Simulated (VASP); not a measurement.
# LiCd (Fd-3m) in VASP: notebook, part 2 of 2

VASP 6.6.1. The steps go on from the part before.

## Step 4: Single point, r2SCAN

This run uses another cell than the first one, of 18.13 Å³/atom, 1.043 times its volume.

Input file POSCAR:

```
LiCd
1.0
    0.0000000000      3.3100540912      3.3100540912
    3.3100540912      0.0000000000      3.3100540912
    3.3100540912      3.3100540912      0.0000000000
Li Cd
2 2
Direct
    0.2500000000      0.2500000000      0.2500000000
    0.0000000000      0.0000000000      0.0000000000
    0.7500000000      0.7500000000      0.7500000000
    0.5000000000      0.5000000000      0.5000000000
```

Input file INCAR.step1:

```
PREC = Accurate
ENCUT = 520
ISMEAR = -1
SIGMA = 0.1
LREAL = F
LASPH = T
NELM = 100
NBANDS = 23
GGA = PE
ALGO = Normal
EDIFF = 1E-4
LWAVE = T
LCHARG = F
```

Input file INCAR.step2:

```
PREC = Accurate
ENCUT = 520
EDIFF = 1E-7
ISMEAR = -1
SIGMA = 0.1
LREAL = F
LASPH = T
NELM = 100
ALGO = Normal
ISIF = 2
LWAVE = F
LCHARG = T
METAGGA = R2SCAN
LMIXTAU = T
LELF = T
LVHAR = T
NBANDS = 23
ISTART = 1
```

Input file KPOINTS:

```
regular mesh
0
Gamma
  6 6 6
```

Potentials or basis: VASP PAW PBE potentials, release 64 (Li_sv, Cd).

On the command line:

```bash
$ cat potpaw_PBE.64/Li_sv/POTCAR potpaw_PBE.64/Cd/POTCAR > POTCAR
$ cp INCAR.step1 INCAR
$ mpirun -np 1 vasp_std > vasp.out
$ cp INCAR.step2 INCAR
$ mpirun -np 1 vasp_std > vasp.out
```

OUTCAR:

```text
PREC = Accurate
   ENCUT = 520
   EDIFF = 1E-7
   ISMEAR = -1
   LREAL = F
   LASPH = T
   NELM = 100
   ISIF = 2
   METAGGA = R2SCAN
   ISTART = 1

 ion  position               nearest neighbor table
   1  0.250  0.250  0.250-   4 2.87   4 2.87   4 2.87   4 2.87
   2  0.000  0.000  0.000-   3 2.87   3 2.87   3 2.87   3 2.87
   3  0.750  0.750  0.750-   4 2.87   4 2.87   4 2.87   2 2.87   4 2.87   2 2.87   2 2.87   2 2.87

   4  0.500  0.500  0.500-   1 2.87   1 2.87   1 2.87   1 2.87   3 2.87   3 2.87   3 2.87   3 2.87

  LATTYP: Found a face centered cubic cell.
 ALAT       =     6.6201081824

  Lattice vectors:

 A1 = (   0.0000000000,   3.3100540912,   3.3100540912)
 A2 = (   3.3100540912,   0.0000000000,   3.3100540912)
 A3 = (   3.3100540912,   3.3100540912,   0.0000000000)

Analysis of symmetry for initial positions (statically):
=====================================================================
 Subroutine PRICEL returns:
 Original cell was already a primitive cell.

 Routine SETGRP: Setting up the symmetry group for a
 face centered cubic supercell.

[... 162 lines left out ...]

 E-fermi :   2.1621     XC(G=0): -10.4443

 val. band max:        2.1557267515   @ k =   0.5000   0.1667   0.0000
 cond. band min:       2.1645945285   @ k =  -0.1667   0.1667   0.0000
 fundamental gap:      0.0088677770
 Fermi energy:         2.1620934037

 k-point     1 :       0.0000    0.0000    0.0000
  band No.  band energies     occupation
      1     -45.9220      2.00000
      2     -45.8973      2.00000
      3      -7.2983      2.00000
      4      -7.2983      2.00000
      5      -7.2983      2.00000
      6      -7.2726      2.00000
[... 405 lines left out ...]
     22      12.6439      0.00000
     23      13.8160      0.00000

------------------------ aborting loop because EDIFF is reached ----------------------------------------

  FORCE on cell =-STRESS in cart. coord.  units (eV):
  Direction    XX          YY          ZZ          XY          YZ          ZX
  --------------------------------------------------------------------------------------
  -------------------------------------------------------------------------------------
  Total        0.4782542      0.4782542      0.4782542     -0.0000000      0.0000000      0.0000000
  in kB       10.5641381     10.5641381     10.5641381     -0.0000000      0.0000000      0.0000000
  external PRESSURE =      10.5641381 kB  Pullay stress =       0.0000000 kB

 VOLUME and BASIS-vectors are now :
 -----------------------------------------------------------------------------
  energy-cutoff  :      520.00
  volume of cell :       72.53
      direct lattice vectors                 reciprocal lattice vectors
     0.000000000  3.310054091  3.310054091    -0.151054933  0.151054933  0.151054933
     3.310054091  0.000000000  3.310054091     0.151054933 -0.151054933  0.151054933
     3.310054091  3.310054091  0.000000000     0.151054933  0.151054933 -0.151054933

 POSITION                                       TOTAL-FORCE (eV/Angst)
 -----------------------------------------------------------------------------------
      1.65503      1.65503      1.65503         0.000000      0.000000     -0.000000
      0.00000      0.00000      0.00000         0.000000      0.000000      0.000000
      4.96508      4.96508      4.96508         0.000000      0.000000      0.000000
      3.31005      3.31005      3.31005        -0.000000     -0.000000     -0.000000
 -----------------------------------------------------------------------------------
    total drift:                                0.000000      0.000000      0.000000

  FREE ENERGIE OF THE ION-ELECTRON SYSTEM (eV)
  ---------------------------------------------------
  free  energy   TOTEN  =       -46.0682905399 eV

  energy  without entropy=      -46.0164616045  energy(sigma->0) =      -46.04237607
```

OUTCAR.step1:

```text
PREC = Accurate
   ENCUT = 520
   ISMEAR = -1
   LREAL = F
   LASPH = T
[... 635 lines left out ...]
      1.65503      1.65503      1.65503         0.000000      0.000000      0.000000
      0.00000      0.00000      0.00000        -0.000000     -0.000000     -0.000000
      4.96508      4.96508      4.96508        -0.000000     -0.000000     -0.000000
      3.31005      3.31005      3.31005         0.000000      0.000000      0.000000
 -----------------------------------------------------------------------------------
    total drift:                                0.000000      0.000000      0.000000

  FREE ENERGIE OF THE ION-ELECTRON SYSTEM (eV)
  ---------------------------------------------------
  free  energy   TOTEN  =        -6.3343619530 eV

  energy  without entropy=       -6.2813527042  energy(sigma->0) =       -6.30785733
```

OSZICAR.step1:

```text
N       E                     dE             d eps       ncg     rms          rms(c)
DAV:   1     0.209031526621E+03    0.20903E+03   -0.14164E+04   736   0.132E+03
DAV:   2     0.374289263348E+01   -0.20529E+03   -0.19619E+03   834   0.342E+02
DAV:   3    -0.667311167122E+01   -0.10416E+02   -0.10296E+02  1324   0.664E+01
DAV:   4    -0.686168431090E+01   -0.18857E+00   -0.18849E+00   841   0.765E+00
DAV:   5    -0.686470546489E+01   -0.30212E-02   -0.30211E-02  1061   0.792E-01    0.383E+00
DAV:   6    -0.637457521120E+01    0.49013E+00   -0.11915E+00   890   0.105E+01    0.328E+00
DAV:   7    -0.634259198150E+01    0.31983E-01   -0.76034E-02   913   0.162E+00    0.185E+00
DAV:   8    -0.633423410515E+01    0.83579E-02   -0.12792E-02   961   0.972E-01    0.127E-01
DAV:   9    -0.633436248437E+01   -0.12838E-03   -0.11486E-03   925   0.205E-01    0.559E-02
DAV:  10    -0.633436195302E+01    0.53136E-06   -0.86770E-05   611   0.707E-02
   1 F= -.63343620E+01 E0= -.63078573E+01  d E =-.530092E-01
```

Wall time 97 s (1 thread of Intel Xeon 6975P-C (Granite Rapids), shared host); peak memory 0.22 GiB.

What came out:

* Free energy: -46.0683 eV
* Band gap on the k mesh: none (metal or under the smearing width)

Levels at points of the mesh, in eV from the Fermi level:
| k point | band 13 | band 14 | band 15 | band 16 | band 17 | band 18 |
| --- | --- | --- | --- | --- | --- | --- |
| (0.00, 0.00, 0.00) | -7.58 | 3.57 | 3.57 | 3.57 | 3.60 | 3.60 |
| (0.50, 0.00, 0.00) | -5.41 | -3.77 | 1.73 | 1.73 | 3.23 | 3.23 |
| (0.50, 0.50, 0.00) | -4.00 | -4.00 | -1.00 | -1.00 | 2.78 | 2.78 |

Caveat: the cutoff is under 1.25 times the usual one of these potentials, so pressure, stress and relaxed cells hold a basis-set (Pulay) error; the PAW data sets were made with another functional, which shifts forces and pressure a little.

## Step 5: Single point, r2SCAN

This run uses another cell than the first one, of 18.50 Å³/atom, 1.064 times its volume.

Input file POSCAR:

```
LiCd
1.0
    0.0000000000      3.3324200000      3.3324200000
    3.3324200000      0.0000000000      3.3324200000
    3.3324200000      3.3324200000      0.0000000000
Li Cd
2 2
Direct
    0.2500000000      0.2500000000      0.2500000000
    0.0000000000      0.0000000000      0.0000000000
    0.7500000000      0.7500000000      0.7500000000
    0.5000000000      0.5000000000      0.5000000000
```

Input file INCAR.step1:

```
PREC     = Accurate       # precision mode
ENCUT    = 520            # plane-wave cutoff, eV
ISMEAR   = -1             # smearing method
SIGMA    = 0.1            # smearing width, eV
LREAL    = F              # projectors in reciprocal space
LASPH    = T              # aspherical terms in the spheres
NELM     = 100            # most SCF steps
NBANDS   = 23             # bands
GGA      = PE             # functional
ALGO     = Normal         # electronic algorithm
EDIFF    = 1E-4           # SCF threshold, eV
LWAVE    = T              # write WAVECAR
LCHARG   = F              # write CHGCAR
```

Input file INCAR.step2:

```
PREC     = Accurate       # precision mode
ENCUT    = 520            # plane-wave cutoff, eV
EDIFF    = 1E-7           # SCF threshold, eV
ISMEAR   = -1             # smearing method
SIGMA    = 0.1            # smearing width, eV
LREAL    = F              # projectors in reciprocal space
LASPH    = T              # aspherical terms in the spheres
NELM     = 100            # most SCF steps
ALGO     = Normal         # electronic algorithm
ISIF     = 2              # what is computed and relaxed
LWAVE    = F              # write WAVECAR
LCHARG   = F              # write CHGCAR
METAGGA  = R2SCAN         # meta-GGA
LMIXTAU  = T            
NBANDS   = 23             # bands
ISTART   = 1
```

KPOINTS is that of step 4.

Potentials or basis: VASP PAW PBE potentials, release 64 (Li_sv, Cd).

On the command line:

```bash
$ cat potpaw_PBE.64/Li_sv/POTCAR potpaw_PBE.64/Cd/POTCAR > POTCAR
$ cp INCAR.step1 INCAR
$ mpirun -np 1 vasp_std > vasp.out
$ cp INCAR.step2 INCAR
$ mpirun -np 1 vasp_std > vasp.out
```

OUTCAR:

```text
PREC = Accurate
   ENCUT = 520
   EDIFF = 1E-7
   ISMEAR = -1
   LREAL = F
   LASPH = T
   NELM = 100
   ISIF = 2
   METAGGA = R2SCAN
   ISTART = 1

 ion  position               nearest neighbor table
   1  0.250  0.250  0.250-   4 2.89   4 2.89   4 2.89   4 2.89
   2  0.000  0.000  0.000-   3 2.89   3 2.89   3 2.89   3 2.89
   3  0.750  0.750  0.750-   4 2.89   4 2.89   4 2.89   2 2.89   4 2.89   2 2.89   2 2.89   2 2.89

   4  0.500  0.500  0.500-   1 2.89   1 2.89   1 2.89   1 2.89   3 2.89   3 2.89   3 2.89   3 2.89

  LATTYP: Found a face centered cubic cell.
 ALAT       =     6.6648400000

  Lattice vectors:

 A1 = (   0.0000000000,   3.3324200000,   3.3324200000)
 A2 = (   3.3324200000,   0.0000000000,   3.3324200000)
 A3 = (   3.3324200000,   3.3324200000,   0.0000000000)

Analysis of symmetry for initial positions (statically):
=====================================================================
 Subroutine PRICEL returns:
 Original cell was already a primitive cell.

 Routine SETGRP: Setting up the symmetry group for a
 face centered cubic supercell.

 Subroutine GETGRP returns: Found 48 space group operations
 (whereof 24 operations were pure point group operations)
 out of a pool of 48 trial point group operations.

The static configuration has the point symmetry T_d .
 The point group associated with its full space group is O_h .

Analysis of symmetry for dynamics (positions and initial velocities):
=====================================================================
 Subroutine PRICEL returns:
 Original cell was already a primitive cell.

 Routine SETGRP: Setting up the symmetry group for a
 face centered cubic supercell.

 Subroutine GETGRP returns: Found 48 space group operations
 (whereof 24 operations were pure point group operations)
[... 113 lines left out ...]
   ISMEAR =    -1;   SIGMA  =   0.10  broadening in eV -4-tet -1-fermi 0-gaus
   EFERMI_NEDOS =   21; number of points for ismear=-14 and -15
   IALGO  =     38    algorithm
   IMIX   =      4    mixing-type and parameters
     AMIX     =   0.40;   BMIX     =  1.00
     AMIX_MAG =   1.60;   BMIX_MAG =  1.00
  volume/ion in A,a.u.               =      18.50       124.87
  Fermi-wavevector in a.u.,A,eV,Ry     =   1.211562  2.289520 19.971742  1.467882
  Thomas-Fermi vector in A             =   2.347073
   LORBIT       =      0    0 simple, 1 ext, 2 COOP (PROOUT), +10 PAW based schemes
   METAGGA = R2SCAN    functional components
   LHFCALC =     F    Hartree Fock is set to
   AEXX    =    0.0000 exact exchange contribution
   IVDW    =     0    specifies the selected vdW correction
   LEPSILON=     F    determine dielectric tensor
   LRPA    =     F    only Hartree local field effects (RPA)
 non-spin polarized calculation
  energy-cutoff  :      520.00
  volume of cell :       74.01
 maximum number of plane-waves:      2012
   NGX = 17   NGY = 17   NGZ = 17

 number of electron      30.0000026 magnetization

 Free energy of the ion-electron system (eV)
  ---------------------------------------------------
  ext. energy  EPLUGINS =         0.00000000
  ---------------------------------------------------
  free energy    TOTEN  =       -46.07505589 eV

  energy without entropy =      -46.02309673  energy(sigma->0) =      -46.04907631

 E-fermi :   2.0582     XC(G=0): -10.3487

 val. band max:        2.0443225757   @ k =   0.5000   0.1667   0.0000
 cond. band min:       2.0599771317   @ k =  -0.1667   0.1667   0.0000
 fundamental gap:      0.0156545560
 Fermi energy:         2.0582337017

 k-point     1 :       0.0000    0.0000    0.0000
  band No.  band energies     occupation
      1     -46.0612      2.00000
      2     -46.0380      2.00000
      3      -7.3550      2.00000
      4      -7.3550      2.00000
      5      -7.3550      2.00000
      6      -7.3291      2.00000
[... 405 lines left out ...]
     22      12.4037      0.00000
     23      13.5521      0.00000

------------------------ aborting loop because EDIFF is reached ----------------------------------------

  FORCE on cell =-STRESS in cart. coord.  units (eV):
  Direction    XX          YY          ZZ          XY          YZ          ZX
  --------------------------------------------------------------------------------------
  -------------------------------------------------------------------------------------
  Total        0.0851420      0.0851420      0.0851420     -0.0000000     -0.0000000     -0.0000000
  in kB        1.8430853      1.8430853      1.8430853     -0.0000000     -0.0000000     -0.0000000
  external PRESSURE =       1.8430853 kB  Pullay stress =       0.0000000 kB

 VOLUME and BASIS-vectors are now :
 -----------------------------------------------------------------------------
  energy-cutoff  :      520.00
  volume of cell :       74.01
      direct lattice vectors                 reciprocal lattice vectors
     0.000000000  3.332420000  3.332420000    -0.150041111  0.150041111  0.150041111
     3.332420000  0.000000000  3.332420000     0.150041111 -0.150041111  0.150041111
     3.332420000  3.332420000  0.000000000     0.150041111  0.150041111 -0.150041111

 POSITION                                       TOTAL-FORCE (eV/Angst)
 -----------------------------------------------------------------------------------
      1.66621      1.66621      1.66621        -0.000000     -0.000000     -0.000000
      0.00000      0.00000      0.00000         0.000000      0.000000      0.000000
      4.99863      4.99863      4.99863         0.000000     -0.000000      0.000000
      3.33242      3.33242      3.33242        -0.000000      0.000000     -0.000000
 -----------------------------------------------------------------------------------
    total drift:                                0.000000      0.000000      0.000000

  FREE ENERGIE OF THE ION-ELECTRON SYSTEM (eV)
  ---------------------------------------------------
  free  energy   TOTEN  =       -46.0750558915 eV

  energy  without entropy=      -46.0230967268  energy(sigma->0) =      -46.04907631
```

OSZICAR.step1:

```text
N       E                     dE             d eps       ncg     rms          rms(c)
DAV:   1     0.206390760296E+03    0.20639E+03   -0.13994E+04   736   0.132E+03
DAV:   2     0.350340723484E+01   -0.20289E+03   -0.19496E+03   792   0.344E+02
DAV:   3    -0.661994385044E+01   -0.10123E+02   -0.99959E+01  1293   0.660E+01
DAV:   4    -0.685572291777E+01   -0.23578E+00   -0.23535E+00   848   0.817E+00
DAV:   5    -0.685991932884E+01   -0.41964E-02   -0.41961E-02  1069   0.953E-01    0.368E+00
DAV:   6    -0.638986785721E+01    0.47005E+00   -0.11474E+00   904   0.102E+01    0.318E+00
DAV:   7    -0.635922387190E+01    0.30644E-01   -0.72524E-02   927   0.157E+00    0.180E+00
DAV:   8    -0.635135505059E+01    0.78688E-02   -0.12430E-02   961   0.954E-01    0.126E-01
DAV:   9    -0.635150028227E+01   -0.14523E-03   -0.11444E-03   962   0.203E-01    0.573E-02
DAV:  10    -0.635149697168E+01    0.33106E-05   -0.84702E-05   627   0.681E-02
   1 F= -.63514970E+01 E0= -.63249036E+01  d E =-.531868E-01
```

Wall time 87 s (1 thread of Intel Xeon 6975P-C (Granite Rapids), shared host); peak memory 0.22 GiB.

What came out:

| Quantity | Value |
| --- | --- |
| Free energy | -46.0751 eV |
| Band gap on the k mesh | none (metal or under the smearing width) |

Caveat: the cutoff is under 1.25 times the usual one of these potentials, so pressure, stress and relaxed cells hold a basis-set (Pulay) error; the PAW data sets were made with another functional, which shifts forces and pressure a little.

## Step 6: Overview

```tsv
cell	gap on the mesh (eV)
Fd-3m, 17.39 Å³/atom	none
Fd-3m, 17.76 Å³/atom	none
Fd-3m, 18.13 Å³/atom	none
Fd-3m, 18.5 Å³/atom	none
```

Alike in all rows: task single point; level r2SCAN; potentials or basis VASP PAW PBE potentials, release 64 (Li_sv, Cd); no spin polarisation; k mesh 6 × 6 × 6; cutoff (eV) 520; smearing fermi-dirac 0.1 eV.

Every run on the cell as given and a fine mesh finds a metal.

Caveats: the cutoff is under 1.25 times the usual one of these potentials, so pressure, stress and relaxed cells hold a basis-set (Pulay) error; the PAW data sets were made with another functional, which shifts forces and pressure a little.

Absolute energies hang on the potentials; compare differences alone.
